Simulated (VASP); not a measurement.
# YIn (Pm-3m) in VASP: single point with r2SCAN

Aim: the single point of YIn with r2SCAN.

All numbers are computed with VASP 6.6.1; they aren't measurements. Logs are shortened: lines on timing, memory, paths and dates and some standing lists are left out, and cuts for length are marked.

## (1) The cell of the first run

The structure is cubic, space group Pm-3m (No. 221). The conventional cell has a = 3.754 Å, b = 3.754 Å, c = 3.754 Å, α = 90.00°, β = 90.00°, γ = 90.00°. Within 4.3 Å of Y (site symmetry m-3m) lie 8 In at 3.25 Å and 6 Y at 3.75 Å. In (site symmetry m-3m) has 8 Y at 3.25 Å and 6 In at 3.75 Å within 4.3 Å.

## (2) Single point, r2SCAN

File POSCAR:

```
YIn
1.0
    3.7540204799      0.0000000000      0.0000000000
    0.0000000000      3.7540204799      0.0000000000
    0.0000000000      0.0000000000      3.7540204799
Y In
1 1
Direct
    0.5000000000      0.5000000000      0.5000000000
    0.0000000000      0.0000000000      0.0000000000
```

File INCAR.step1:

```
SYSTEM = YIn
PREC = Accurate ; ENCUT = 550
ISMEAR = 0 ; SIGMA = 0.1
LREAL = .FALSE. ; LASPH = .TRUE.
NELM = 120 ; NBANDS = 19
GGA = PE ; ALGO = Normal
EDIFF = 1E-5 ; LWAVE = .TRUE.
LCHARG = .FALSE. ; GGA_COMPAT = .FALSE.
```

File INCAR.step2:

```
SYSTEM = YIn
PREC = Accurate ; ENCUT = 550
EDIFF = 1E-6 ; ISMEAR = 0
SIGMA = 0.1 ; LREAL = .FALSE.
LASPH = .TRUE. ; NELM = 120
ALGO = Normal ; ISIF = 2
LWAVE = .FALSE. ; LCHARG = .FALSE.
METAGGA = R2SCAN ; LMIXTAU = .TRUE.
NBANDS = 19 ; ISTART = 1
GGA_COMPAT = .FALSE.
```

File KPOINTS:

```
regular mesh
0
G
  14 14 14
  0 0 0
```

Potentials or basis: VASP PAW PBE potentials, release 64 (Y_sv, In_d).

Run with:

```console
$ cat potpaw_PBE.64/Y_sv/POTCAR potpaw_PBE.64/In_d/POTCAR > POTCAR
$ cp INCAR.step1 INCAR
$ mpirun -np 1 vasp_std > vasp.out
$ cp INCAR.step2 INCAR
$ mpirun -np 1 vasp_std > vasp.out
```

OUTCAR:

```text
SYSTEM = YIn
   PREC = Accurate
   ENCUT = 550
   EDIFF = 1E-6
   ISMEAR = 0
   LREAL = .FALSE.
   LASPH = .TRUE.
   NELM = 120
   ISIF = 2
   METAGGA = R2SCAN
   ISTART = 1

 ion  position               nearest neighbor table
   1  0.500  0.500  0.500-   2 3.25   2 3.25   2 3.25   2 3.25   2 3.25   2 3.25   2 3.25   2 3.25

   2  0.000  0.000  0.000-   1 3.25   1 3.25   1 3.25   1 3.25   1 3.25   1 3.25   1 3.25   1 3.25

  LATTYP: Found a simple cubic cell.
 ALAT       =     3.7540204799

  Lattice vectors:

 A1 = (   3.7540204799,   0.0000000000,   0.0000000000)
 A2 = (   0.0000000000,   3.7540204799,   0.0000000000)
 A3 = (   0.0000000000,   0.0000000000,   3.7540204799)

Analysis of symmetry for initial positions (statically):
=====================================================================
 Subroutine PRICEL returns:
 Original cell was already a primitive cell.

 Routine SETGRP: Setting up the symmetry group for a
 simple cubic supercell.

 Subroutine GETGRP returns: Found 48 space group operations
 (whereof 48 operations were pure point group operations)
 out of a pool of 48 trial point group operations.

The static configuration has the point symmetry O_h .

Analysis of symmetry for dynamics (positions and initial velocities):
=====================================================================
 Subroutine PRICEL returns:
 Original cell was already a primitive cell.

 Routine SETGRP: Setting up the symmetry group for a
 simple cubic supercell.

 Subroutine GETGRP returns: Found 48 space group operations
 (whereof 48 operations were pure point group operations)
 out of a pool of 48 trial point group operations.

The dynamic configuration has the point symmetry O_h .

 Subroutine INISYM returns: Found 48 space group operations
 (whereof 48 operations are pure point group operations),
 and found     1 'primitive' translations

----------------------------------------------------------------------------------------

                                     Primitive cell

  volume of cell :      52.9042

  direct lattice vectors                    reciprocal lattice vectors
     3.754020480  0.000000000  0.000000000     0.266381072  0.000000000  0.000000000
     0.000000000  3.754020480  0.000000000     0.000000000  0.266381072  0.000000000
     0.000000000  0.000000000  3.754020480     0.000000000  0.000000000  0.266381072

  length of vectors
     3.754020480  3.754020480  3.754020480     0.266381072  0.266381072  0.266381072

  position of ions in fractional coordinates (direct lattice)
     0.500000000  0.500000000  0.500000000
     0.000000000  0.000000000  0.000000000

  ion indices of the primitive-cell ions
   primitive index   ion index
                 1           1
                 2           2

----------------------------------------------------------------------------------------

 KPOINTS: regular mesh

Automatic generation of k-mesh.
 Grid dimensions read from file:
 generate k-points for:   14   14   14

 Generating k-lattice:

  Cartesian coordinates                     Fractional coordinates (reciprocal lattice)
     0.019027219  0.000000000  0.000000000     0.071428571  0.000000000  0.000000000
     0.000000000  0.019027219  0.000000000     0.000000000  0.071428571  0.000000000
     0.000000000  0.000000000  0.019027219     0.000000000  0.000000000  0.071428571

  Length of vectors
     0.019027219  0.019027219  0.019027219

  Shift w.r.t. Gamma in fractional coordinates (k-lattice)
     0.000000000  0.000000000  0.000000000

 Subroutine IBZKPT returns following result:
 ===========================================

 Found    120 irreducible k-points:

 Following reciprocal coordinates:
            Coordinates               Weight
  0.000000  0.000000  0.000000      1.000000
  0.071429  0.000000  0.000000      6.000000
  0.142857  0.000000  0.000000      6.000000
  0.214286  0.000000  0.000000      6.000000
  0.285714  0.000000  0.000000      6.000000
  0.357143  0.000000  0.000000      6.000000
[... 16 lines left out ...]
  0.285714  0.214286  0.000000     24.000000
  0.357143  0.214286  0.000000     24.000000
 [... further k-points ...]
   k-points           NKPTS =    120   k-points in BZ     NKDIM =    120   number of bands    NBANDS=     19
   number of dos      NEDOS =    301   number of ions     NIONS =      2
   total plane-waves  NPLWV =  27000
   dimension x,y,z NGX =    30 NGY =   30 NGZ =   30
   dimension x,y,z NGXF=    60 NGYF=   60 NGZF=   60
   ions per type =               1   1
   NGX,Y,Z   is equivalent  to a cutoff of  13.29, 13.29, 13.29 a.u.
   NGXF,Y,Z  is equivalent  to a cutoff of  26.57, 26.57, 26.57 a.u.
 SYSTEM =  YIn
   PREC   = accura    normal or accurate (medium, high low for compatibility)
   ISTART =      1    job   : 0-new  1-cont  2-samecut
   ICHARG =      0    charge: 1-file 2-atom 10-const
   ISPIN  =      1    spin polarized calculation?
   LNONCOLLINEAR =      F non collinear calculations
   LSORBIT =      F    spin-orbit coupling
   LASPH  =      T    aspherical Exc in radial PAW
   ENCUT  =  550.0 eV  40.42 Ry    6.36 a.u.   7.18  7.18  7.18*2*pi/ulx,y,z
   NELM   =    120;   NELMIN=  2; NELMDL=  0     # of ELM steps
   EDIFF  = 0.1E-05   stopping-criterion for ELM
   LREAL  =      F    real-space projection
   EDIFFG = 0.1E-04   stopping-criterion for IOM
   NSW    =      0    number of steps for IOM
   IBRION =     -1    ionic relax: 0-MD 1-quasi-New 2-CG
   NFREE  =      0    steps in history (QN), initial steepest desc. (CG)
   ISIF   =      2    stress and relaxation
   ISYM   =      2    0-nonsym 1-usesym 2-fastsym
   POTIM  = 0.5000    time-step for ionic-motion
   TEBEG  =    0.0;   TEEND  =   0.0 temperature during run
   PSTRESS=    0.0 pullay stress
   NELECT =      24.0000    total number of electrons
   NUPDOWN=      -1.0000    fix difference up-down
   EMIN   =  10.00;   EMAX   =-10.00  energy-range for DOS
   EFERMI =   0.00;   METHOD = LEGACY
   ISMEAR =     0;   SIGMA  =   0.10  broadening in eV -4-tet -1-fermi 0-gaus
   EFERMI_NEDOS =   21; number of points for ismear=-14 and -15
   IALGO  =     38    algorithm
   IMIX   =      4    mixing-type and parameters
     AMIX     =   0.40;   BMIX     =  1.00
     AMIX_MAG =   1.60;   BMIX_MAG =  1.00
  volume/ion in A,a.u.               =      26.45       178.51
  Fermi-wavevector in a.u.,A,eV,Ry     =   1.257907  2.377100 21.528914  1.582331
  Thomas-Fermi vector in A             =   2.391543
   LORBIT       =      0    0 simple, 1 ext, 2 COOP (PROOUT), +10 PAW based schemes
   METAGGA = R2SCAN    functional components
   LHFCALC =     F    Hartree Fock is set to
   AEXX    =    0.0000 exact exchange contribution
   IVDW    =     0    specifies the selected vdW correction
   LEPSILON=     F    determine dielectric tensor
   LRPA    =     F    only Hartree local field effects (RPA)
 non-spin polarized calculation
 Gauss-broadening in eV      SIGMA  =   0.10
  energy-cutoff  :      550.00
  volume of cell :       52.90
 maximum number of plane-waves:      1596
 NGX is ok and might be reduce to    30
   NGX = 15   NGY = 15   NGZ = 15

 number of electron      24.0000014 magnetization

 Free energy of the ion-electron system (eV)
  ---------------------------------------------------
  ext. energy  EPLUGINS =         0.00000000
  ---------------------------------------------------
  free energy    TOTEN  =       -44.09746609 eV

  energy without entropy =      -44.09204008  energy(sigma->0) =      -44.09475308

 E-fermi :   6.1466     XC(G=0): -11.0590

 val. band max:        6.1430010366   @ k =   0.5000   0.3571   0.3571
 cond. band min:       6.1533430946   @ k =   0.4286   0.1429   0.0000
 fundamental gap:      0.0103420580
 Fermi energy:         6.1465605313

 k-point     1 :       0.0000    0.0000    0.0000
  band No.  band energies     occupation
      1     -38.5050      2.00000
      2     -17.7619      2.00000
      3     -17.7619      2.00000
      4     -17.7619      2.00000
      5      -8.9153      2.00000
      6      -8.9153      2.00000
[... 11 lines left out ...]
     18       9.8469      0.00000
     19      13.4357      0.00000

 k-point     2 :       0.0714    0.0000    0.0000
  band No.  band energies     occupation
      1     -38.5044      2.00000
      2     -17.7735      2.00000
      3     -17.7611      2.00000
      4     -17.7611      2.00000
      5      -8.9145      2.00000
      6      -8.9080      2.00000
[... 11 lines left out ...]
     18      10.2659      0.00000
     19      13.7384      0.00000

 k-point     3 :       0.1429    0.0000    0.0000
  band No.  band energies     occupation
      1     -38.5024      2.00000
      2     -17.8061      2.00000
      3     -17.7588      2.00000
      4     -17.7588      2.00000
      5      -8.9122      2.00000
      6      -8.8875      2.00000
[... 11 lines left out ...]
     18      10.9489      0.00000
     19      14.3152      0.00000

 k-point     4 :       0.2143    0.0000    0.0000
  band No.  band energies     occupation
      1     -38.4997      2.00000
      2     -17.8526      2.00000
      3     -17.7556      2.00000
      4     -17.7556      2.00000
      5      -8.9089      2.00000
      6      -8.8578      2.00000
[... 11 lines left out ...]
     18      11.6989      0.00000
     19      14.6008      0.00000

 k-point     5 :       0.2857    0.0000    0.0000
  band No.  band energies     occupation
      1     -38.4966      2.00000
      2     -17.9037      2.00000
      3     -17.7520      2.00000
      4     -17.7520      2.00000
      5      -8.9052      2.00000
      6      -8.8308      2.00000
[... 11 lines left out ...]
     18      12.5010      0.00000
     19      13.7981      0.00000
[... 334 lines left out ...]
      2     -17.9840      2.00000
      3     -17.7852      2.00000
      4     -17.7411      2.00000
      5      -8.8815      2.00000
      6      -8.8576      2.00000
[... 11 lines left out ...]
     18      13.4993      0.00000
     19      13.5272      0.00000

 k-point    22 :       0.2143    0.2143    0.0000
  band No.  band energies     occupation
      1     -38.4944      2.00000
      2     -17.8484      2.00000
      3     -17.8368      2.00000
      4     -17.7481      2.00000
      5      -8.8802      2.00000
      6      -8.8452      2.00000
[... 11 lines left out ...]
     18      12.7979      0.00000
     19      14.4803      0.00000

 k-point    23 :       0.2857    0.2143    0.0000
  band No.  band energies     occupation
      1     -38.4914      2.00000
      2     -17.8923      2.00000
      3     -17.8363      2.00000
      4     -17.7437      2.00000
      5      -8.8733      2.00000
      6      -8.8563      2.00000
[... 11 lines left out ...]
     18      13.2324      0.00000
     19      14.0824      0.00000

 k-point    24 :       0.3571    0.2143    0.0000
  band No.  band energies     occupation
      1     -38.4886      2.00000
      2     -17.9356      2.00000
      3     -17.8315      2.00000
      4     -17.7399      2.00000
      5      -8.8693      2.00000
      6      -8.8662      2.00000
[... 11 lines left out ...]
     18      13.5811      0.00000
     19      13.6178      0.00000

 [... further k-points ...]

------------------------ aborting loop because EDIFF is reached ----------------------------------------

  FORCE on cell =-STRESS in cart. coord.  units (eV):
  Direction    XX          YY          ZZ          XY          YZ          ZX
  --------------------------------------------------------------------------------------
  -------------------------------------------------------------------------------------
  Total        0.0118611      0.0118611      0.0118611      0.0000000      0.0000000     -0.0000000
  in kB        0.3592086      0.3592086      0.3592086      0.0000000      0.0000000     -0.0000000
  external PRESSURE =       0.3592086 kB  Pullay stress =       0.0000000 kB

 VOLUME and BASIS-vectors are now :
 -----------------------------------------------------------------------------
  energy-cutoff  :      550.00
  volume of cell :       52.90
      direct lattice vectors                 reciprocal lattice vectors
     3.754020480  0.000000000  0.000000000     0.266381072  0.000000000  0.000000000
     0.000000000  3.754020480  0.000000000     0.000000000  0.266381072  0.000000000
     0.000000000  0.000000000  3.754020480     0.000000000  0.000000000  0.266381072

 POSITION                                       TOTAL-FORCE (eV/Angst)
 -----------------------------------------------------------------------------------
      1.87701      1.87701      1.87701         0.000000      0.000000      0.000000
      0.00000      0.00000      0.00000         0.000000      0.000000      0.000000
 -----------------------------------------------------------------------------------
    total drift:                                0.000000      0.000000     -0.000000

  FREE ENERGIE OF THE ION-ELECTRON SYSTEM (eV)
  ---------------------------------------------------
  free  energy   TOTEN  =       -44.0974660865 eV

  energy  without entropy=      -44.0920400783  energy(sigma->0) =      -44.09475308
```

Wall time 7.5 min (1 thread of Intel Xeon 8481C, shared host); peak memory 0.3 GiB.

What came out:

```yaml
Free_energy: -44.0975 eV
Pressure: 0.0 GPa
Band_gap_on_the_k_mesh: zero (bands 12 and 13 overlap by 2.87 eV)
```

Levels at points of the mesh, in eV from the Fermi level:
| k point | band 10 | band 11 | band 12 | band 13 | band 14 | band 15 |
| --- | --- | --- | --- | --- | --- | --- |
| (0.00, 0.00, 0.00) | -8.61 | -0.37 | -0.37 | 2.99 | 2.99 | 2.99 |
| (0.50, 0.00, 0.00) | -6.17 | -4.44 | 0.14 | 0.68 | 0.68 | 3.76 |
| (0.50, 0.50, 0.00) | -5.56 | -1.82 | -1.82 | -0.38 | 2.30 | 2.30 |
| (0.50, 0.50, 0.50) | -2.77 | -2.77 | -2.77 | -2.63 | 3.77 | 3.77 |

Caveat: the PAW data sets were made with another functional, which shifts forces and pressure a little; spin-orbit coupling is left out, which moves the levels of the heavy elements.
